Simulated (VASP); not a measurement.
# Sr2MgAl3: Sr into a neighbouring Sr vacancy, part 5 of 5

Wanted: the minimum-energy path in Sr2MgAl3 for this move: Sr into a neighbouring Sr vacancy. The start is a cell from a database of measured crystal structures.

VASP 6.6.1; PBEsol; plane waves and PAW (Sr_sv, Al, Mg).

So far. Step 4 (Relax the start): The run ended after 10 ionic steps, 0.148 eV below its first step, once the forces on the free atoms met EDIFFG = -0.05. Step 5 (Relax the end): The run ended after 13 ionic steps, 0.161 eV below its first step, once the forces on the free atoms met EDIFFG = -0.05.

## (6) Nudged elastic band

Images on a straight line between the ends relax across the path, while springs keep them spaced along it.

INCAR reads:

```
SYSTEM = Sr7Mg4Al12
PREC = Normal
ENCUT = 280
EDIFF = 1E-05
NELM = 120
ISMEAR = 1
SIGMA = 0.15
LREAL = Auto
ALGO = Fast
GGA = PS
NBANDS = 80
LWAVE = .FALSE.
LCHARG = .FALSE.
LASPH = .TRUE.
IMAGES = 3
SPRING = -5
IBRION = 1
POTIM = 0.3
NSW = 60
EDIFFG = -0.05
ISYM = 0
ISIF = 0
```

POSCAR reads:

```
Sr7Mg4Al12
1.0
    5.9542640549      0.0000000000      0.0000000000
   -2.9771320275      5.1565439324      0.0000000000
    0.0000000000      0.0000000000     18.9200852618
Sr Al Mg
7 12 4
Direct
    0.6643135157      0.3321644575      0.9661576242
    0.3335385113      0.6670029096      0.2158942025
    0.3322369064      0.6649146784      0.7122607631
    0.6678852725      0.3344794831      0.2980932774
    0.6653426305      0.3318329654      0.7842857976
    0.3316794024      0.6665272460      0.0346956015
    0.3340783892      0.6659710258      0.5269632712
    0.6547960077      0.8278630434      0.3731883167
    0.6536588052      0.8270247208      0.8752120244
    0.8261009897      0.1722399540      0.1257249596
    0.8264374129      0.1717241341      0.6245593692
    0.1740488584      0.3465034570      0.3732687411
    0.1718043609      0.3456180629      0.8751299059
    0.3445813158      0.1729905492      0.1258550512
    0.3456290084      0.1717858815      0.6245274456
    0.1743603050      0.8284790915      0.3734352625
    0.1707016645      0.8259127826      0.8750928259
    0.8266507365      0.6543276339      0.1258917063
    0.8267610474      0.6532773466      0.6242589860
    0.0003603699      0.0009660951      0.2495488631
    0.9987303651      0.9982564245      0.7508411138
    0.9985777618      0.9993110164      0.0001990534
    0.0004151893      0.9991900671      0.4977945021
```

KPOINTS reads:

```
Automatic mesh
0
Gamma
4 4 1
0 0 0
```

00/POSCAR reads:

```
Sr7Mg4Al12
1.0
    5.9542640549      0.0000000000      0.0000000000
   -2.9771320275      5.1565439324      0.0000000000
    0.0000000000      0.0000000000     18.9200852618
Sr Al Mg
7 12 4
Direct
    0.6643135157      0.3321644575      0.9661576242
    0.3335385113      0.6670029096      0.2158942025
    0.3322369064      0.6649146784      0.7122607631
    0.6678852725      0.3344794831      0.2980932774
    0.6653426305      0.3318329654      0.7842857976
    0.3316794024      0.6665272460      0.0346956015
    0.3340783892      0.6659710258      0.5269632712
    0.6547960077      0.8278630434      0.3731883167
    0.6536588052      0.8270247208      0.8752120244
    0.8261009897      0.1722399540      0.1257249596
    0.8264374129      0.1717241341      0.6245593692
    0.1740488584      0.3465034570      0.3732687411
    0.1718043609      0.3456180629      0.8751299059
    0.3445813158      0.1729905492      0.1258550512
    0.3456290084      0.1717858815      0.6245274456
    0.1743603050      0.8284790915      0.3734352625
    0.1707016645      0.8259127826      0.8750928259
    0.8266507365      0.6543276339      0.1258917063
    0.8267610474      0.6532773466      0.6242589860
    0.0003603699      0.0009660951      0.2495488631
    0.9987303651      0.9982564245      0.7508411138
    0.9985777618      0.9993110164      0.0001990534
    0.0004151893      0.9991900671      0.4977945021
```

01/POSCAR reads:

```
Sr7Mg4Al12
1.0
    5.9542640549      0.0000000000      0.0000000000
   -2.9771320275      5.1565439324      0.0000000000
    0.0000000000      0.0000000000     18.9200852618
Sr Al Mg
7 12 4
Direct
    0.6652128740      0.3324940726      0.9659126496
    0.3337756233      0.6672703158      0.2176292430
    0.3328349983      0.6654692571      0.7128308753
    0.6676407399      0.3341850345      0.3359730317
    0.6657904881      0.3319037176      0.7839428310
    0.3324000499      0.6666884841      0.0354156765
    0.3340704880      0.6663395920      0.5285542952
    0.6544703988      0.8277338204      0.3740069013
    0.6537856918      0.8268866204      0.8749892639
    0.8265865904      0.1724462874      0.1257103775
    0.8266890784      0.1719683600      0.6242405842
    0.1739388544      0.3467062973      0.3740590416
    0.1724098955      0.3458901064      0.8749381255
    0.3450811279      0.1730211464      0.1258013342
    0.3459062259      0.1721107874      0.6242119155
    0.1742094189      0.8281422361      0.3741502026
    0.1715478502      0.8260268411      0.8749608388
    0.8269961968      0.6544422670      0.1258130860
    0.8269008170      0.6534511927      0.6239274458
    0.0005115660      0.0007831015      0.2501981460
    0.9990693964      0.9988680348      0.7503304438
    0.9990384884      0.9992571738     -0.0001382933
    0.0002837401      0.9993888120      0.4984022512
```

02/POSCAR reads:

```
Sr7Mg4Al12
1.0
    5.9542640549      0.0000000000      0.0000000000
   -2.9771320275      5.1565439324      0.0000000000
    0.0000000000      0.0000000000     18.9200852618
Sr Al Mg
7 12 4
Direct
    0.6661122324      0.3328236877      0.9656676750
    0.3340127354      0.6675377221      0.2193642836
    0.3334330902      0.6660238358      0.7134009876
    0.6673962073      0.3338905859      0.3738527860
    0.6662383457      0.3319744698      0.7835998644
    0.3331206974      0.6668497222      0.0361357515
    0.3340625869      0.6667081582      0.5301453192
    0.6541447900      0.8276045975      0.3748254859
    0.6539125785      0.8267485200      0.8747665034
    0.8270721912      0.1726526208      0.1256957954
    0.8269407440      0.1722125860      0.6239217992
    0.1738288504      0.3469091376      0.3748493420
    0.1730154301      0.3461621498      0.8747463451
    0.3455809400      0.1730517436      0.1257476172
    0.3461834434      0.1724356934      0.6238963854
    0.1740585328      0.8278053808      0.3748651428
    0.1723940359      0.8261408996      0.8748288516
    0.8273416571      0.6545569000      0.1257344657
    0.8270405866      0.6536250388      0.6235959056
    0.0006627621      0.0006001080      0.2508474290
    0.9994084276      0.9994796452      0.7498197738
    0.9994992151      0.9992033312     -0.0004756400
    0.0001522908      0.9995875569      0.4990100002
```

03/POSCAR reads:

```
Sr7Mg4Al12
1.0
    5.9542640549      0.0000000000      0.0000000000
   -2.9771320275      5.1565439324      0.0000000000
    0.0000000000      0.0000000000     18.9200852618
Sr Al Mg
7 12 4
Direct
    0.6670115908      0.3331533028      0.9654227005
    0.3342498474      0.6678051283      0.2210993242
    0.3340311821      0.6665784145      0.7139710998
    0.6671516747      0.3335961373      0.4117325403
    0.6666862032      0.3320452221      0.7832568979
    0.3338413450      0.6670109603      0.0368558264
    0.3340546857      0.6670767244      0.5317363432
    0.6538191811      0.8274753746      0.3756440705
    0.6540394652      0.8266104197      0.8745437429
    0.8275577920      0.1728589543      0.1256812134
    0.8271924095      0.1724568120      0.6236030141
    0.1737188464      0.3471119780      0.3756396424
    0.1736209647      0.3464341932      0.8745545647
    0.3460807521      0.1730823407      0.1256939002
    0.3464606609      0.1727605994      0.6235808554
    0.1739076467      0.8274685254      0.3755800829
    0.1732402216      0.8262549582      0.8746968645
    0.8276871174      0.6546715330      0.1256558454
    0.8271803563      0.6537988849      0.6232643654
    0.0008139583      0.0004171144      0.2514967120
    0.9997474588      1.0000912556      0.7493091039
    0.9999599418      0.9991494887     -0.0008129867
    0.0000208416      0.9997863018      0.4996177492
```

04/POSCAR reads:

```
Sr7Mg4Al12
1.0
    5.9542640549      0.0000000000      0.0000000000
   -2.9771320275      5.1565439324      0.0000000000
    0.0000000000      0.0000000000     18.9200852618
Sr Al Mg
7 12 4
Direct
    0.6679109491      0.3334829179      0.9651777259
    0.3344869594      0.6680725345      0.2228343647
    0.3346292740      0.6671329932      0.7145412120
    0.6669071421      0.3333016887      0.4496122946
    0.6671340608      0.3321159743      0.7829139313
    0.3345619925      0.6671721984      0.0375759014
    0.3340467846      0.6674452906      0.5333273672
    0.6534935722      0.8273461516      0.3764626551
    0.6541663518      0.8264723193      0.8743209824
    0.8280433927      0.1730652877      0.1256666313
    0.8274440751      0.1727010379      0.6232842291
    0.1736088424      0.3473148183      0.3764299429
    0.1742264993      0.3467062367      0.8743627843
    0.3465805642      0.1731129379      0.1256401832
    0.3467378784      0.1730855053      0.6232653253
    0.1737567606      0.8271316701      0.3762950230
    0.1740864073      0.8263690167      0.8745648774
    0.8280325777      0.6547861661      0.1255772251
    0.8273201259      0.6539727310      0.6229328252
    0.0009651544      0.0002341208      0.2521459949
    1.0000864901      1.0007028659      0.7487984339
    1.0004206684      0.9990956461     -0.0011503334
   -0.0001106077      0.9999850467      0.5002254983
```

The projector-augmented-wave data sets are Sr_sv, Al and Mg (PBE family, release 64).

Launch:

```bash
$ mpirun -np 3 vasp_std
```

Log:

```text
[banner, memory and clock lines left out]
running    3 mpi-ranks, on    1 nodes
 each image running on    1 cores
 distrk:  each k-point on    1 cores,    1 groups
 distr:  one band on    1 cores,    1 groups

 POSCAR found type information on POSCAR SrAlMg
 01/POSCAR found :  3 types and      23 ions
 [... a notice as in an earlier step ...]

 LDA part: xc-table for (Slater+PW92), standard interpolation
 POSCAR found type information on POSCAR SrAlMg
 00/POSCAR found :  3 types and      23 ions
 POSCAR found type information on POSCAR SrAlMg
 04/POSCAR found :  3 types and      23 ions
 POSCAR, INCAR and KPOINTS ok, starting setup
 FFT: planning ... GRIDC
 FFT: planning ... GRID_SOFT
 FFT: planning ... GRID
 WAVECAR not read
 entering main loop
       N       E                     dE             d eps       ncg     rms          rms(c)
DAV:   1     0.423506160216E+03    0.42351E+03   -0.33937E+04  1680   0.744E+02
DAV:   2    -0.275621421939E+02   -0.45107E+03   -0.43448E+03  1872   0.203E+02
DAV:   3    -0.690273621867E+02   -0.41465E+02   -0.40905E+02  2144   0.447E+01
DAV:   4    -0.727187410266E+02   -0.36914E+01   -0.36733E+01  2712   0.124E+01
DAV:   5    -0.728471237257E+02   -0.12838E+00   -0.12834E+00  2160   0.203E+00    0.549E+01
RMM:   6    -0.720573276933E+02    0.78980E+00   -0.21747E+00  1628   0.246E+00    0.309E+01
RMM:   7    -0.881219633605E+02   -0.16065E+02   -0.11704E+01  2123   0.430E+00    0.303E+01
RMM:   8    -0.713709805878E+02    0.16751E+02   -0.39951E+00  1966   0.278E+00    0.271E+00
RMM:   9    -0.714189499465E+02   -0.47969E-01   -0.62950E-01  2051   0.138E+00    0.286E+00
RMM:  10    -0.713043390340E+02    0.11461E+00   -0.13460E-01  2172   0.595E-01    0.122E+00
RMM:  11    -0.712951954853E+02    0.91435E-02   -0.25285E-02  2130   0.299E-01    0.607E-01
RMM:  12    -0.712959166135E+02   -0.72113E-03   -0.13915E-02  2128   0.227E-01    0.321E-01
WARNING in EDDRMM: call to ZHEGV failed, returncode =   8  4     31
RMM:  13    -0.712958081740E+02    0.10844E-03   -0.38326E-03  2363   0.115E-01    0.169E-01
RMM:  14    -0.712958391406E+02   -0.30967E-04   -0.19263E-03  2380   0.728E-02    0.609E-02
RMM:  15    -0.712958705718E+02   -0.31431E-04   -0.75106E-04  2278   0.510E-02    0.449E-02
RMM:  16    -0.712959088493E+02   -0.38278E-04   -0.43878E-04  2176   0.343E-02    0.284E-02
RMM:  17    -0.712959257448E+02   -0.16895E-04   -0.19984E-04  1997   0.249E-02    0.973E-03
RMM:  18    -0.712959369750E+02   -0.11230E-04   -0.11747E-04  1738   0.179E-02    0.840E-03
RMM:  19    -0.712959420633E+02   -0.50883E-05   -0.55258E-05  1485   0.131E-02
   1 F= -.71295942E+02 E0= -.71280264E+02  d E =-.712959E+02
 BRION: g(F)=  0.233E-01 g(S)=  0.000E+00
 bond charge predicted
       N       E                     dE             d eps       ncg     rms          rms(c)
RMM:   2    -0.713034178881E+02   -0.41781E-03   -0.46729E-03  1854   0.198E-01    0.149E-01
RMM:   3    -0.713034928835E+02   -0.74995E-04   -0.92699E-04  2197   0.723E-02    0.139E-01
RMM:   4    -0.713032805084E+02    0.21238E-03   -0.17985E-04  2121   0.303E-02    0.320E-02
RMM:   5    -0.713033249001E+02   -0.44392E-04   -0.95776E-05  1984   0.193E-02    0.553E-02
RMM:   6    -0.713032899841E+02    0.34916E-04   -0.36877E-05  1500   0.125E-02    0.190E-02
RMM:   7    -0.713032896140E+02    0.37010E-06   -0.19982E-05  1258   0.971E-03
   2 F= -.71303290E+02 E0= -.71287747E+02  d E =-.734755E-02
[... from here on, the cycles between the ionic steps are left out ...]
   3 F= -.71331920E+02 E0= -.71317274E+02  d E =-.286301E-01
   4 F= -.71333846E+02 E0= -.71319160E+02  d E =-.192604E-02
[...]
WARNING in EDDRMM: call to ZHEGV failed, returncode =   6  3     32
   5 F= -.71340259E+02 E0= -.71325554E+02  d E =-.641300E-02
   6 F= -.71342427E+02 E0= -.71327736E+02  d E =-.216799E-02
[...]
WARNING in EDDRMM: call to ZHEGV failed, returncode =   6  3     45
WARNING in EDDRMM: call to ZHEGV failed, returncode =   6  3     52
[...]
WARNING in EDDRMM: call to ZHEGV failed, returncode =   6  3     44
   7 F= -.71354468E+02 E0= -.71339951E+02  d E =-.120416E-01
[...]
WARNING in EDDRMM: call to ZHEGV failed, returncode =   6  3     37
   8 F= -.71362361E+02 E0= -.71347982E+02  d E =-.789220E-02
   9 F= -.71365794E+02 E0= -.71351447E+02  d E =-.343318E-02
  10 F= -.71368614E+02 E0= -.71354251E+02  d E =-.282051E-02
  11 F= -.71371170E+02 E0= -.71356786E+02  d E =-.255612E-02
[...]
WARNING in EDDRMM: call to ZHEGV failed, returncode =   6  3     36
  12 F= -.71373164E+02 E0= -.71358722E+02  d E =-.199325E-02
 BRION: g(F)=  0.137E-02 g(S)=  0.000E+00
 BRIONS problems: POTIM should be increased
 retain N=  1 mean eig= 8.05
 eig:   8.052
 bond charge predicted
       N       E                     dE             d eps       ncg     rms          rms(c)
DAV:   1    -0.713761841816E+02   -0.30228E-02   -0.39056E-01  1648   0.187E+00    0.229E-01
RMM:   2    -0.713774462191E+02   -0.12620E-02   -0.13568E-02  1872   0.345E-01    0.170E-01
RMM:   3    -0.713777442253E+02   -0.29801E-03   -0.24060E-03  2323   0.124E-01    0.195E-01
RMM:   4    -0.713772891801E+02    0.45505E-03   -0.53438E-04  2307   0.509E-02    0.666E-02
RMM:   5    -0.713773091542E+02   -0.19974E-04   -0.19903E-04  2087   0.292E-02    0.540E-02
RMM:   6    -0.713772975003E+02    0.11654E-04   -0.93518E-05  1768   0.205E-02    0.182E-02
RMM:   7    -0.713773019643E+02   -0.44640E-05   -0.41561E-05  1446   0.146E-02
  13 F= -.71377302E+02 E0= -.71362750E+02  d E =-.413838E-02
 BRION: g(F)=  0.128E-02 g(S)=  0.000E+00
 BRIONS problems: POTIM should be increased
 retain N=  1 mean eig=10.96
 eig:  10.963
 reached required accuracy - stopping structural energy minimisation
```

The job ended after 8.7 min (3 MPI ranks of Intel Xeon 6975P-C (Granite Rapids), shared host; peak memory 0.81 GiB).

Parts of OUTCAR (step 6):

```text
   NELECT =     114.0000    total number of electrons

  tangential force (eV/A)        -0.574498
  left and right image   0.771614  0.769726 A

  tangential force (eV/A)        -0.575461
  left and right image   0.774842  0.773524 A

 E-fermi :   3.7156

 k-point     1 :       0.0000    0.0000    0.0000
  band No.  band energies     occupation
    ...
     54       2.6750      2.00000
     55       3.0386      2.00000
     56       3.0394      2.00000
     57       3.2603      2.00015
     58       3.2605      2.00015
     59       3.9785     -0.03267
     60       4.0406     -0.00901
     61       4.0409     -0.00893
     62       4.1139     -0.00113
     63       4.1144     -0.00111
    ...

 POSITION                                       TOTAL-FORCE (eV/Angst)
 -----------------------------------------------------------------------------------
      2.98017      1.71903     18.34845        -0.002538     -0.001732      0.017198
      0.00080      3.43783      4.23238         0.001290     -0.000138     -0.030046
      0.00149      3.43716     13.47387        -0.000853     -0.000445      0.049224
      2.97741      1.71994      6.32841         0.000149     -0.000836     -0.570554
      2.97891      1.71860     14.84598        -0.000187     -0.000910      0.045380
      0.00265      3.43768      0.74369        -0.002415      0.000152      0.003863
     -0.00011      3.43676     10.01112         0.002218      0.000580      0.033742
      1.42031      4.25887      7.18474         0.010067      0.004736      0.005460
      1.43017      4.26104     16.56772         0.008871      0.006762      0.037886
      4.41701      0.88943      2.48086        -0.010561      0.003773      0.018207
      4.41253      0.88983     11.79691        -0.007963      0.004409      0.050722
      0.00021      1.79672      7.18436         0.000630     -0.010387      0.006763
      0.00217      1.78580     16.56800         0.000394     -0.003120      0.036184
      1.54029      0.88834      2.48014         0.010137      0.006323      0.021348
      1.54304      0.88936     11.79695         0.009133      0.005628      0.050139
     -1.41948      4.25861      7.18410        -0.011050      0.005619      0.007290
     -1.42574      4.26241     16.56806        -0.008862      0.002618      0.036270
      2.97844      3.38005      2.48051         0.001331     -0.012790      0.019989
      2.97821      3.37472     11.79777        -0.000559     -0.009435      0.047804
      0.00058     -0.00031      4.87431         0.000651      0.001214     -0.026901
      2.97839      5.15615     14.20105         0.000085     -0.001105      0.028303
      2.97930      5.15637     18.95147        -0.000599     -0.000382      0.050095
     -2.97701      5.15584      9.42995         0.000629     -0.000534      0.061633
 -----------------------------------------------------------------------------------
    total drift:                               -0.000174      0.000372      0.029671

  FREE ENERGIE OF THE ION-ELECTRON SYSTEM (eV)
  ---------------------------------------------------
  free  energy   TOTEN  =       -71.3773019643 eV

  energy  without entropy=      -71.3336467121  energy(sigma->0) =      -71.36275021

  tangential force (eV/A)        -0.575412
  left and right image   0.782226  0.781853 A

[... 6 parts as in an earlier step ...]

[... 8 further parts left out ...]
```

CONTCAR:

```
Sr7Mg4Al12
   1.00000000000000
     5.9542640549000003    0.0000000000000000    0.0000000000000000
    -2.9771320275000002    5.1565439324000000    0.0000000000000000
     0.0000000000000000    0.0000000000000000   18.9200852618000006
  Sr              Al              Mg
     7    12     4
Direct
     0.6671949590518476    0.3333684535446995    0.9697868603353117
     0.3334809286919554    0.6666933588878434    0.2236977917587105
     0.3335306899191121    0.6665624637500188    0.7121465366606926
     0.6668197631225929    0.3335449939278046    0.3344810859791377
     0.6669416919487730    0.3332846407419074    0.7846676058281461
     0.3337768076520686    0.6666640739518054    0.0393069083507941
     0.3332235761389618    0.6664847750996454    0.5291264841722146
     0.6514949546180721    0.8259162448834477    0.3797414788048381
     0.6533611434083568    0.8263362165911542    0.8756682043137539
     0.8280667788250231    0.1724863588108993    0.1311229504550916
     0.8273528374884106    0.1725629206213640    0.6235125692941486
     0.1742529626744755    0.3484355538006935    0.3797214871500562
     0.1735233304255372    0.3463177361625752    0.8756829457535427
     0.3448247182412822    0.1722746868265128    0.1310848424869404
     0.3453853961994523    0.1724726113354890    0.6235144652336116
     0.1745346241444137    0.8258651309134399    0.3797077044468160
     0.1738528087492597    0.8266025768427763    0.8756861960484938
     0.8279622762162007    0.6554865216676034    0.1311047741400125
     0.8274081662810675    0.6544536975321681    0.6235579091208112
     0.0000663920458180   -0.0000610417324271    0.2576261649769839
     1.0001742474751800    0.9999243999118574    0.7505805336963947
     1.0003480487871561    0.9999666799706003    1.0016587523444289
    -0.0000476386430354    0.9998638761955893    0.4984094950759246
```

The path, image by image:

```csv
image,path (A),energy (eV),"Sr4: x, y, z (Å)"
0,0.000,0.0000,"2.981, 1.725, 5.640"
1,0.782,0.2115,"2.977, 1.720, 6.328"
2,1.564,0.5811,"2.979, 1.721, 7.073"
3,2.346,0.2345,"2.980, 1.720, 7.813"
4,3.129,-0.0015,"2.979, 1.719, 8.507"
```

Numbers from this step:

```
electronic cycles                        : 104
path length                              : 3.129 Å
barrier                                  : 0.5811 eV
barrier in the reverse direction         : 0.5826 eV
barrier from a spline through the images : 0.5812 eV
reaction energy                          : -0.001499 eV
```

What the program prints for this run, and its count of cycles, belong to image 1; the force that counts for the threshold is the band's, across the path.

## (7) What came out

| Property | Result |
| --- | --- |
| hop | Sr into a neighbouring Sr vacancy |
| barrier | 0.581 eV |
| barrier in the reverse direction | 0.583 eV |
| barrier from a spline through the images | 0.581 eV |
| reaction energy | -0.00150 eV |
| path length | 3.13 Å |

**Reading.** The barrier is 0.58 eV forwards and 0.58 eV backwards. With an attempt frequency of 10¹³ per second, taken as a typical value, this barrier gives about 10^3 hops a second at 300 K. Both ends are alike and an image sits at the midpoint, which is the saddle if the path is symmetric. The band met its force threshold after 13 steps. Cell and mesh are small and were not tested. The band started on a straight line, so other routes may lie lower.

[Lines on the potential files, build, host, timing and source positions are cut from VASP's logs without a mark.]

[Logs are printed without paths, hosts, clocks, repeated set-up lines and the standing remarks that a program may print on its own settings, such as how far it seeks lower states.]

[Hosts, paths, dates, database ids (printed as entryN), source tags and the programs' standing remarks are cut or masked in the printed files.]

[Runs that stopped without an error message from VASP are left out.]
